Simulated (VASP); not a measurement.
# H7C8N4O4 (a cell with a defect) in VASP: single point with PBE+D3(BJ)

Aim: the single point of H7C8N4O4 (a cell with a defect) with PBE+D3(BJ).

All numbers are computed with VASP 6.6.1; they aren't measurements. Logs are shortened: lines on timing, memory, paths and dates and some standing lists are left out, and cuts for length are marked.

## 1. The cell of the first run

The cell holds a defect, 23 atoms: a = 3.738 Å, b = 11.001 Å, c = 5.718 Å, α = 90.00°, β = 96.78°, γ = 90.00°.

## 2. Single point, PBE+D3(BJ)

INCAR

```
SYSTEM = H7C8N4O4
  PREC = Accurate
  ENCUT = 520
  EDIFF = 1E-6
  ISMEAR = -1
  SIGMA = 0.05
  LREAL = .False.
  LASPH = .True.
  NELM = 120
  ALGO = Normal
  ISIF = 2
  LWAVE = .False.
  LCHARG = .False.
  GGA = PE
  IVDW = 12
  NBANDS = 58
  NELECT = 84.0
  GGA_COMPAT = .False.
```

KPOINTS

```
regular mesh
0
Gamma
  3 1 2
  0 0 0
```

POSCAR

```
H7C8N4O4
1.0
    3.7376000000      0.0000000000      0.0000000000
    0.0000000000     11.0011000000      0.0000000000
   -0.6749010000      0.0000000000      5.6784340000
H C N O
7 8 4 4
Direct
    0.2353816967      0.3572279136      0.2238293163
    0.8740852347      0.7961658380      0.1251753564
    0.7244821584      0.6477897665      0.7008798553
    0.3542522849      0.1898537419      0.8862830844
    0.2047290575      0.4968321350      0.9216097255
    0.9242169428      0.0812373308      0.6295045430
    0.1680908940      0.9175355192      0.3912522361
    0.1474385062      0.4223032242      0.3522978342
    0.8854181795      0.8922380489      0.0898487153
    0.8857267077      0.5797965658      0.6223018529
    0.1416436659      0.1080891911      0.9517060514
    0.1319054672      0.4984774250      0.7227873037
    0.9112196345      0.0383143504      0.7785949436
    0.8776208014      0.5035950950      0.2415102474
    0.0898428488      0.9628673496      0.2210644695
    0.2892633237      0.4150857642      0.5930508306
    0.7843304451      0.9317431893      0.8641466996
    0.7759098128      0.5848051558      0.3863389096
    0.1553977011      0.0804010508      0.1790106216
    0.5014542448      0.3259492233      0.6629644722
    0.5546381417      0.8654770887      0.7047189419
    0.5316730222      0.6589159266      0.3063872892
    0.3389971275      0.1407041114      0.3195071035
```

Potentials or basis: VASP PAW PBE potentials, release 64 (H, C, N, O).

Started as:

```
cat potpaw_PBE.64/H/POTCAR potpaw_PBE.64/C/POTCAR potpaw_PBE.64/N/POTCAR potpaw_PBE.64/O/POTCAR > POTCAR
mpirun -np 1 vasp_std > vasp.out
```

OUTCAR:

```text
SYSTEM = H7C8N4O4
   PREC = Accurate
   ENCUT = 520
   EDIFF = 1E-6
   ISMEAR = -1
   LREAL = .False.
   LASPH = .True.
   NELM = 120
   ISIF = 2
   GGA = PE
   IVDW = 12
   NELECT = 84.0
 IVDW          = 12

 ion  position               nearest neighbor table
   1  0.235  0.357  0.224-   8 1.10
   2  0.874  0.796  0.125-   9 1.08
   3  0.724  0.648  0.701-  10 1.09
   4  0.354  0.190  0.886-  11 1.28
   5  0.205  0.497  0.922-  12 1.14
   6  0.924  0.081  0.630-  13 0.98
   7  0.168  0.918  0.391-  15 1.10
   8  0.147  0.422  0.352-   1 1.10  16 1.42  14 1.44
   9  0.885  0.892  0.090-   2 1.08  15 1.27  17 1.37
  10  0.886  0.580  0.622-   3 1.09  12 1.36  18 1.36
  11  0.142  0.108  0.952-   4 1.28  19 1.33  13 1.45
  12  0.132  0.498  0.723-   5 1.14  16 1.36  10 1.36
  13  0.911  0.038  0.779-   6 0.98  17 1.38  11 1.45
  14  0.878  0.504  0.242-  18 1.30   8 1.44
  15  0.090  0.963  0.221-   7 1.10   9 1.27  19 1.34
  16  0.289  0.415  0.593-  20 1.29  12 1.36   8 1.42
  17  0.784  0.932  0.864-   9 1.37  13 1.38  21 1.38
  18  0.776  0.585  0.386-  22 1.27  14 1.30  10 1.36
  19  0.155  0.080  0.179-  23 1.19  11 1.33  15 1.34
  20  0.501  0.326  0.663-  16 1.29
  21  0.555  0.865  0.705-  17 1.38
  22  0.532  0.659  0.306-  18 1.27
  23  0.339  0.141  0.320-  19 1.19

  LATTYP: Found a simple monoclinic cell.
 ALAT       =     3.7376000000
 B/A-ratio  =     2.9433593750
 C/A-ratio  =     1.5299658819
 COS(beta)  =    -0.1180226887

  Lattice vectors:

 A1 = (   3.7376000000,   0.0000000000,   0.0000000000)
 A2 = (   0.0000000000,  11.0011000000,   0.0000000000)
 A3 = (  -0.6749010000,   0.0000000000,   5.6784340000)

Analysis of symmetry for initial positions (statically):
=====================================================================
 Subroutine PRICEL returns:
 Original cell was already a primitive cell.

 Routine SETGRP: Setting up the symmetry group for a
 simple monoclinic supercell.

 Subroutine GETGRP returns: Found  1 space group operations
 (whereof  1 operations were pure point group operations)
 out of a pool of  4 trial point group operations.

The static configuration has the point symmetry C_1 .

Analysis of symmetry for dynamics (positions and initial velocities):
=====================================================================
 Subroutine PRICEL returns:
 Original cell was already a primitive cell.

 Routine SETGRP: Setting up the symmetry group for a
 simple monoclinic supercell.

 Subroutine GETGRP returns: Found  1 space group operations
 (whereof  1 operations were pure point group operations)
 out of a pool of  4 trial point group operations.

The dynamic configuration has the point symmetry C_1 .

 Subroutine INISYM returns: Found  1 space group operations
 (whereof  1 operations are pure point group operations),
 and found     1 'primitive' translations

----------------------------------------------------------------------------------------

                                     Primitive cell

  volume of cell :     233.4842

  direct lattice vectors                    reciprocal lattice vectors
     3.737600000  0.000000000  0.000000000     0.267551370  0.000000000  0.031799381
     0.000000000 11.001100000  0.000000000     0.000000000  0.090900001  0.000000000
    -0.674901000  0.000000000  5.678434000     0.000000000  0.000000000  0.176104891

  length of vectors
     3.737600000 11.001100000  5.718400480     0.269434475  0.090900001  0.176104891

  position of ions in fractional coordinates (direct lattice)
     0.235381697  0.357227914  0.223829316
     0.874085235  0.796165838  0.125175356
     0.724482158  0.647789766  0.700879855
     0.354252285  0.189853742  0.886283084
     0.204729058  0.496832135  0.921609725
     0.924216943  0.081237331  0.629504543
[... 15 lines left out ...]
     0.531673022  0.658915927  0.306387289
     0.338997128  0.140704111  0.319507104

  ion indices of the primitive-cell ions
   primitive index   ion index
                 1           1
                 2           2
                 3           3
                 4           4
                 5           5
                 6           6
[... 15 lines left out ...]
                22          22
                23          23

----------------------------------------------------------------------------------------

 KPOINTS: regular mesh

Automatic generation of k-mesh.
 Grid dimensions read from file:
 generate k-points for:    3    1    2

 Generating k-lattice:

  Cartesian coordinates                     Fractional coordinates (reciprocal lattice)
     0.089183790  0.000000000  0.010599794     0.333333333  0.000000000 -0.000000000
     0.000000000  0.090900001  0.000000000     0.000000000  1.000000000  0.000000000
     0.000000000  0.000000000  0.088052445     0.000000000  0.000000000  0.500000000

  Length of vectors
     0.089811492  0.090900001  0.088052445

  Shift w.r.t. Gamma in fractional coordinates (k-lattice)
     0.000000000  0.000000000  0.000000000

 Subroutine IBZKPT returns following result:
 ===========================================

 Found      4 irreducible k-points:

 Following reciprocal coordinates:
            Coordinates               Weight
  0.000000  0.000000  0.000000      1.000000
  0.333333  0.000000  0.000000      2.000000
  0.000000  0.000000  0.500000      1.000000
  0.333333  0.000000  0.500000      2.000000
   k-points           NKPTS =      4   k-points in BZ     NKDIM =      4   number of bands    NBANDS=     58
   number of dos      NEDOS =    301   number of ions     NIONS =     23
   total plane-waves  NPLWV = 112896
   dimension x,y,z NGX =    28 NGY =   84 NGZ =   48
   dimension x,y,z NGXF=    56 NGYF=  168 NGZF=   96
   ions per type =               7   8   4   4
   NGX,Y,Z   is equivalent  to a cutoff of  12.45, 12.69, 13.95 a.u.
   NGXF,Y,Z  is equivalent  to a cutoff of  24.91, 25.39, 27.91 a.u.
 SYSTEM =  H7C8N4O4
   PREC   = accura    normal or accurate (medium, high low for compatibility)
   ISTART =      0    job   : 0-new  1-cont  2-samecut
   ICHARG =      2    charge: 1-file 2-atom 10-const
   ISPIN  =      1    spin polarized calculation?
   LNONCOLLINEAR =      F non collinear calculations
   LSORBIT =      F    spin-orbit coupling
   LASPH  =      T    aspherical Exc in radial PAW
   ENCUT  =  520.0 eV  38.22 Ry    6.18 a.u.   6.95 20.45 10.63*2*pi/ulx,y,z
   NELM   =    120;   NELMIN=  2; NELMDL= -5     # of ELM steps
   EDIFF  = 0.1E-05   stopping-criterion for ELM
   LREAL  =      F    real-space projection
   EDIFFG = 0.1E-04   stopping-criterion for IOM
   NSW    =      0    number of steps for IOM
   IBRION =     -1    ionic relax: 0-MD 1-quasi-New 2-CG
   NFREE  =      0    steps in history (QN), initial steepest desc. (CG)
   ISIF   =      2    stress and relaxation
   ISYM   =      2    0-nonsym 1-usesym 2-fastsym
   POTIM  = 0.5000    time-step for ionic-motion
   TEBEG  =    0.0;   TEEND  =   0.0 temperature during run
   PSTRESS=    0.0 pullay stress
   NELECT =      84.0000    total number of electrons
   NUPDOWN=      -1.0000    fix difference up-down
   EMIN   =  10.00;   EMAX   =-10.00  energy-range for DOS
   EFERMI =   0.00;   METHOD = LEGACY
   ISMEAR =    -1;   SIGMA  =   0.05  broadening in eV -4-tet -1-fermi 0-gaus
   EFERMI_NEDOS =   21; number of points for ismear=-14 and -15
   IALGO  =     38    algorithm
   IMIX   =      4    mixing-type and parameters
     AMIX     =   0.40;   BMIX     =  1.00
     AMIX_MAG =   1.60;   BMIX_MAG =  1.00
  volume/ion in A,a.u.               =      10.15        68.51
  Fermi-wavevector in a.u.,A,eV,Ry     =   1.164346  2.200295 18.445443  1.355702
  Thomas-Fermi vector in A             =   2.300885
   LORBIT       =      0    0 simple, 1 ext, 2 COOP (PROOUT), +10 PAW based schemes
   GGA     = PE    functional components
   LHFCALC =     F    Hartree Fock is set to
   AEXX    =    0.0000 exact exchange contribution
   IVDW    =    12    specifies the selected vdW correction
   LEPSILON=     F    determine dielectric tensor
   LRPA    =     F    only Hartree local field effects (RPA)
 non-spin polarized calculation
  energy-cutoff  :      520.00
  volume of cell :      233.48
 maximum number of plane-waves:      6302
 NGX is ok and might be reduce to    28
   NGX = 13   NGY = 41   NGZ = 21

 number of electron      83.9999989 magnetization

 Free energy of the ion-electron system (eV)
  ---------------------------------------------------
  ext. energy  EPLUGINS =         0.00000000
  ---------------------------------------------------
  free energy    TOTEN  =      -143.55759381 eV

  energy without entropy =     -143.54179127  energy(sigma->0) =     -143.54969254

 E-fermi :   1.5207     XC(G=0):  -8.4811

 val. band max:        1.3958772963   @ k =   0.0000   0.0000   0.5000
 cond. band min:       1.6654972564   @ k =   0.3333   0.0000   0.5000
 fundamental gap:      0.2696199600
 Fermi energy:         1.5207277927

 k-point     1 :       0.0000    0.0000    0.0000
  band No.  band energies     occupation
      1     -25.4493      2.00000
      2     -22.3012      2.00000
      3     -22.2267      2.00000
      4     -21.7860      2.00000
      5     -18.8508      2.00000
      6     -16.9072      2.00000
[... 46 lines left out ...]
     53       7.2014      0.00000
     54       7.7192      0.00000

 k-point     2 :       0.3333    0.0000    0.0000
  band No.  band energies     occupation
      1     -25.4202      2.00000
      2     -22.1933      2.00000
      3     -22.1551      2.00000
      4     -21.7676      2.00000
      5     -18.8670      2.00000
      6     -16.9607      2.00000
[... 46 lines left out ...]
     53       7.8065      0.00000
     54       7.9559      0.00000

 k-point     3 :       0.0000    0.0000    0.5000
  band No.  band energies     occupation
      1     -25.4468      2.00000
      2     -22.2961      2.00000
      3     -22.2256      2.00000
      4     -21.7867      2.00000
      5     -18.8810      2.00000
      6     -16.9015      2.00000
[... 46 lines left out ...]
     53       7.5820      0.00000
     54       7.7496      0.00000

 k-point     4 :       0.3333    0.0000    0.5000
  band No.  band energies     occupation
      1     -25.4188      2.00000
      2     -22.1892      2.00000
      3     -22.1556      2.00000
      4     -21.7669      2.00000
      5     -18.8680      2.00000
      6     -16.9485      2.00000
[... 46 lines left out ...]
     53       7.7818      0.00000
     54       8.0583      0.00000
 [bands above 54 left out]

------------------------ aborting loop because EDIFF is reached ----------------------------------------

 Edisp (eV)   -1.79390

 E8    (eV) :    -0.4522

  FORCE on cell =-STRESS in cart. coord.  units (eV):
  Direction    XX          YY          ZZ          XY          YZ          ZX
  --------------------------------------------------------------------------------------
  -------------------------------------------------------------------------------------
  Total       8.00592    13.02340    18.88621     1.39220     9.56145     3.12270
  in kB      54.93695    89.36703   129.59786     9.55331    65.61101    21.42809
  external pressure =       91.30 kB  Pullay stress =        0.00 kB

 VOLUME and BASIS-vectors are now :
 -----------------------------------------------------------------------------
  energy-cutoff  :      520.00
  volume of cell :      233.48
      direct lattice vectors                 reciprocal lattice vectors
     3.737600000  0.000000000  0.000000000     0.267551370  0.000000000  0.031799381
     0.000000000 11.001100000  0.000000000     0.000000000  0.090900001  0.000000000
    -0.674901000  0.000000000  5.678434000     0.000000000  0.000000000  0.176104891

 POSITION                                       TOTAL-FORCE (eV/Angst)
 -----------------------------------------------------------------------------------
      0.72870      3.92990      1.27100         0.291758     -0.075650      1.105865
      3.18250      8.75870      0.71080        -0.818112     -0.413887      0.028392
      2.23480      7.12640      3.97990         0.501442     -0.155477      0.981719
      0.72590      2.08860      5.03270        -2.699187     -1.852270      0.945489
      0.14320      5.46570      5.23330        -0.185870      0.074106     -1.374741
      3.02950      0.89370      3.57460        -0.423580      0.936963     -5.178458
[... 15 lines left out ...]
      1.78040      7.24880      1.73980        -1.484553      2.506089     -0.459817
      1.05140      1.54790      1.81430         2.887367      3.982786      5.535563
 -----------------------------------------------------------------------------------
    total drift:                               -0.000698      0.000057      0.001431

  FREE ENERGIE OF THE ION-ELECTRON SYSTEM (eV)
  ---------------------------------------------------
  free  energy   TOTEN  =      -145.3514959147 eV

  energy  without entropy=     -145.3356933769  energy(sigma->0) =     -145.34359465
```

Run time: 79 s. Hardware: 1 thread of Intel Xeon 8481C, shared host; peak memory 0.35 GiB.

What came out:

```yaml
Free_energy: -145.3515 eV
Largest_force: 8.700 eV/Å
Dispersion_energy_per_atom: -0.078 eV
```

Forces on the atoms (eV/Å):
```
H    0.292 -0.076  1.106
H   -0.818 -0.414  0.028
H    0.501 -0.155  0.982
H   -2.699 -1.852  0.945
H   -0.186  0.074 -1.375
H   -0.424  0.937 -5.178
H    0.741  1.113  0.202
C   -0.859  0.308 -1.217
C   -1.422 -2.434 -4.754
C   -0.562  1.155 -0.225
C    0.225  1.501 -4.725
C    0.592 -0.101  2.728
C    1.958 -0.519  8.461
C    2.998 -3.175 -0.527
C    0.558 -0.085  5.387
N   -1.626 -0.012 -3.288
N   -2.378 -0.541 -4.713
N    0.018 -0.326  1.358
N    0.106 -2.492 -3.318
O    0.345 -0.183  1.163
O    1.235  0.789  1.884
O   -1.485  2.506 -0.460
O    2.887  3.983  5.536
```

Caveat: the k points lie up to 0.57 Å⁻¹ apart; the cell carries a net charge on a neutralising background, which shifts energy and pressure; the cell is charged against a uniform background, so pressure and absolute levels hang on convention; the standard files for N, O and F lose accuracy on very short bonds; the atoms stand as in a frame of molecular dynamics.
